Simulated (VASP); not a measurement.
# Li2RhN2 (P-3m1) in VASP: relaxation of volume and atoms at fixed shape with PBE

Aim: the relaxation of volume and atoms at fixed shape of Li2RhN2 with PBE.

Program: VASP 6.6.1. These are calculated values, not measurements. Logs are shortened: lines on timing, memory, paths and dates and some standing lists are left out, and cuts for length are marked.

## Step 1: The cell of the first run

Symmetry: P-3m1, No. 164, trigonal system. Conventional cell: a = 3.221 Å, b = 3.221 Å, c = 5.076 Å, α = 90.00°, β = 90.00°, γ = 120.00°. Within 2.7 Å of Li (site symmetry 3m) lie 4 N at 2.00 to 2.21 Å and 3 Li at 2.38 Å and 3 Rh at 2.59 Å. Within 2.8 Å of Rh (site symmetry -3m) lie 6 N at 2.14 Å and 6 Li at 2.59 Å. Within 2.7 Å of N (site symmetry 3m) lie 4 Li at 2.00 to 2.21 Å and 3 Rh at 2.14 Å.

## Step 2: Relaxation of volume and atoms at fixed shape, PBE

INCAR

```
ALGO = Normal
EDIFF = 1E-7
EDIFFG = -0.03
ENCUT = 750
GGA = PE
GGA_COMPAT = False
IBRION = 2
ISIF = 8
ISMEAR = -1
LASPH = True
LCHARG = False
LREAL = False
LWAVE = False
NELM = 120
NELMIN = 4
NSW = 60
PREC = Accurate
SIGMA = 0.05
```

KPOINTS

```
k-points
0
Gamma
  8 8 5
```

POSCAR

```
Li2RhN2
1.0
    3.2214600000      0.0000000000      0.0000000000
   -1.6107300000      2.7898700000      0.0000000000
    0.0000000000      0.0000000000      5.0759700000
Li Rh N
2 1 2
Direct
    0.6666666667      0.3333333333      0.3544900000
    0.3333333333      0.6666666667      0.6455100000
    0.0000000000      0.0000000000      0.0000000000
    0.6666666667      0.3333333333      0.7906900000
    0.3333333333      0.6666666667      0.2093100000
```

Potentials or basis: VASP PAW PBE potentials, release 64 (Li_sv, Rh_pv, N).

Launch:

```sh
$ cat potpaw_PBE.64/Li_sv/POTCAR potpaw_PBE.64/Rh_pv/POTCAR potpaw_PBE.64/N/POTCAR > POTCAR
$ mpirun -np 1 vasp_std > vasp.out
```

OUTCAR:

```text
EDIFF = 1E-7
   EDIFFG = -0.03
   ENCUT = 750
   GGA = PE
   IBRION = 2
   ISIF = 8
   ISMEAR = -1
   LASPH = True
   LREAL = False
   NELM = 120
   NELMIN = 4
   NSW = 60
   PREC = Accurate

 ion  position               nearest neighbor table
   1  0.667  0.333  0.354-   5 2.00   5 2.00   5 2.00   2 2.38   2 2.38   2 2.38   3 2.59   3 2.59
                             3 2.59
   2  0.333  0.667  0.646-   4 2.00   4 2.00   4 2.00   1 2.38   1 2.38   1 2.38   3 2.59   3 2.59
                             3 2.59
   3  0.000  0.000  0.000-   4 2.14   5 2.14   4 2.14   5 2.14   4 2.14   5 2.14   1 2.59   2 2.59
                             2 2.59   1 2.59   1 2.59   2 2.59
   4  0.667  0.333  0.791-   2 2.00   2 2.00   2 2.00   3 2.14   3 2.14   3 2.14
   5  0.333  0.667  0.209-   1 2.00   1 2.00   1 2.00   3 2.14   3 2.14   3 2.14

  LATTYP: Found a hexagonal cell.
 ALAT       =     3.2214600000
 C/A-ratio  =     1.5756737628

  Lattice vectors:

 A1 = (   3.2214600000,   0.0000000000,   0.0000000000)
 A2 = (  -1.6107300000,   2.7898700000,   0.0000000000)
 A3 = (   0.0000000000,   0.0000000000,   5.0759700000)

Analysis of symmetry for initial positions (statically):
=====================================================================
 Subroutine PRICEL returns:
 Original cell was already a primitive cell.

 Routine SETGRP: Setting up the symmetry group for a
 hexagonal supercell.

 Subroutine GETGRP returns: Found 12 space group operations
 (whereof 12 operations were pure point group operations)
 out of a pool of 24 trial point group operations.

The static configuration has the point symmetry D_3d.

Analysis of symmetry for dynamics (positions and initial velocities):
=====================================================================
 Subroutine PRICEL returns:
 Original cell was already a primitive cell.

 Routine SETGRP: Setting up the symmetry group for a
 hexagonal supercell.

 Subroutine GETGRP returns: Found 12 space group operations
 (whereof 12 operations were pure point group operations)
 out of a pool of 24 trial point group operations.

The dynamic configuration has the point symmetry D_3d.

 Subroutine INISYM returns: Found 12 space group operations
[... 101 lines left out ...]
   ENCUT  =  750.0 eV  55.12 Ry    7.42 a.u.   7.19  7.19 11.33*2*pi/ulx,y,z
   NELM   =    120;   NELMIN=  4; NELMDL= -5     # of ELM steps
   EDIFF  = 0.1E-06   stopping-criterion for ELM
   LREAL  =      F    real-space projection
   EDIFFG = -.3E-01   stopping-criterion for IOM
   NSW    =     60    number of steps for IOM
   IBRION =      2    ionic relax: 0-MD 1-quasi-New 2-CG
   NFREE  =      1    steps in history (QN), initial steepest desc. (CG)
   ISIF   =      8    stress and relaxation
   ISYM   =      2    0-nonsym 1-usesym 2-fastsym
   POTIM  = 0.5000    time-step for ionic-motion
   TEBEG  =    0.0;   TEEND  =   0.0 temperature during run
   PSTRESS=    0.0 pullay stress
   NELECT =      31.0000    total number of electrons
   NUPDOWN=      -1.0000    fix difference up-down
   EMIN   =  10.00;   EMAX   =-10.00  energy-range for DOS
   EFERMI =   0.00;   METHOD = LEGACY
   ISMEAR =    -1;   SIGMA  =   0.05  broadening in eV -4-tet -1-fermi 0-gaus
   EFERMI_NEDOS =   21; number of points for ismear=-14 and -15
   IALGO  =     38    algorithm
   IMIX   =      4    mixing-type and parameters
     AMIX     =   0.40;   BMIX     =  1.00
     AMIX_MAG =   1.60;   BMIX_MAG =  1.00
  volume/ion in A,a.u.               =       9.12        61.57
  Fermi-wavevector in a.u.,A,eV,Ry     =   1.439274  2.719833 28.184599  2.071510
  Thomas-Fermi vector in A             =   2.558148
   LORBIT       =      0    0 simple, 1 ext, 2 COOP (PROOUT), +10 PAW based schemes
   GGA     = PE    functional components
   LHFCALC =     F    Hartree Fock is set to
   AEXX    =    0.0000 exact exchange contribution
   IVDW    =     0    specifies the selected vdW correction
   LEPSILON=     F    determine dielectric tensor
   LRPA    =     F    only Hartree local field effects (RPA)
 conjugate gradient relaxation of ions
 non-spin polarized calculation
  energy-cutoff  :      750.00
  volume of cell :       45.62
 maximum number of plane-waves:      2140
 NGX is ok and might be reduce to    30
   NGX = 15   NGY = 15   NGZ = 23

--------------------------------------- Ionic step        1  -------------------------------------------

 number of electron      31.0000010 magnetization

 Free energy of the ion-electron system (eV)
  ---------------------------------------------------
  ext. energy  EPLUGINS =         0.00000000
  ---------------------------------------------------
  free energy    TOTEN  =       -28.17943899 eV

  energy without entropy =      -28.15437502  energy(sigma->0) =      -28.16690700

------------------------ aborting loop because EDIFF is reached ----------------------------------------

  FORCE on cell =-STRESS in cart. coord.  units (eV):
  Direction    XX          YY          ZZ          XY          YZ          ZX
  --------------------------------------------------------------------------------------
  -------------------------------------------------------------------------------------
  Total       -0.8474688     -0.8474711     -0.4829285      0.0000000      0.0000000      0.0000000
  in kB      -29.7631248    -29.7632059    -16.9604625      0.0000000      0.0000000      0.0000000
  external PRESSURE =     -25.4955977 kB  Pullay stress =       0.0000000 kB
[... 104 lines left out ...]
--------------------------------------- Ionic step        4  -------------------------------------------

 number of electron      31.0000009 magnetization

 Free energy of the ion-electron system (eV)
  ---------------------------------------------------
  ext. energy  EPLUGINS =         0.00000000
  ---------------------------------------------------
  free energy    TOTEN  =       -28.18494110 eV

  energy without entropy =      -28.16024282  energy(sigma->0) =      -28.17259196

 E-fermi :   6.4686     XC(G=0): -11.5796

 val. band max:        6.4584168117   @ k =   0.2500   0.2500   0.4000
 cond. band min:       6.4748708843   @ k =   0.2500   0.0000   0.0000
 fundamental gap:      0.0164540726
 Fermi energy:         6.4686206108

 k-point     1 :       0.0000    0.0000    0.0000
  band No.  band energies     occupation
      1     -40.3822      2.00000
      2     -40.3477      2.00000
      3     -40.3477      2.00000
      4     -38.3231      2.00000
      5     -38.1839      2.00000
      6      -8.6340      2.00000
[... 505 lines left out ...]
      6      -7.2875      2.00000
[... 11 lines left out ...]
     18       9.1602      0.00000
     19      12.7508      0.00000

 [... further k-points ...]
[... 5 lines left out ...]
  --------------------------------------------------------------------------------------
  -------------------------------------------------------------------------------------
  Total       -0.0674928     -0.0674929      0.1142193      0.0000000      0.0000000     -0.0000000
  in kB       -2.4047047     -2.4047112      4.0695293      0.0000000      0.0000000     -0.0000000
  external PRESSURE =      -0.2466289 kB  Pullay stress =       0.0000000 kB
[... 20 lines left out ...]
  FREE ENERGIE OF THE ION-ELECTRON SYSTEM (eV)
  ---------------------------------------------------
  free  energy   TOTEN  =       -28.1849411037 eV

  energy  without entropy=      -28.1602428153  energy(sigma->0) =      -28.17259196

 reached required accuracy - stopping structural energy minimisation
```

It took 4 min on 1 thread of Intel Xeon 8481C, shared host; peak memory 0.24 GiB.

What came out:

| Item | Value |
| --- | --- |
| Free energy | -28.1849 eV |
| Relaxed volume | 8.99 Å³/atom |
| Relaxed cell | a = 3.206 Å, b = 3.206 Å, c = 5.052 Å, α = 90.00°, β = 90.00°, γ = 120.00° |
| Space group after relaxing (to 0.1 Å) | P-3m1 (No. 164) |
| Energy gained by relaxing | 1.1 meV/atom |
| Ionic steps | 4 |
| Pressure after relaxing | 0.0 GPa |
| Largest force after relaxing | 0.017 eV/Å |
| Band gap on the k mesh | zero (an odd number of electrons rules out a gap without spin polarisation) |

Forces in eV/Å, atoms in the order of the input:
```
Li   0.000  0.000 -0.002
Li   0.000  0.000  0.002
Rh   0.000  0.000  0.000
N    0.000  0.000 -0.017
N    0.000  0.000  0.017
```

Stress tensor (GPa, compression positive):
```
-0.24  0.00  0.00
 0.00 -0.24  0.00
 0.00  0.00  0.41
```

The path:
| step | energy change (eV) | largest force (eV/Å) | pressure (GPa) | volume (Å³) |
| --- | --- | --- | --- | --- |
| 1 | 0.0000 | 0.0844 | -2.55 | 45.62 |
| 2 | -0.0039 | 0.1049 | 1.32 | 44.67 |
| 3 | -0.0054 | 0.0379 | -0.05 | 44.99 |
| 4 | -0.0055 | 0.0166 | -0.02 | 44.97 |

Final structure:
```xyz
5
Lattice="3.2060 0.0000 0.0000 -1.6030 2.7765 0.0000 0.0000 0.0000 5.0517" Properties=species:S:1:pos:R:3 pbc="T T T"
Li    1.6030    0.9255    1.7885
Li    0.0000    1.8510    3.2632
Rh    1.6030    2.7765    0.0000
N     1.6030    0.9255    3.9953
N     0.0000    1.8510    1.0564
```
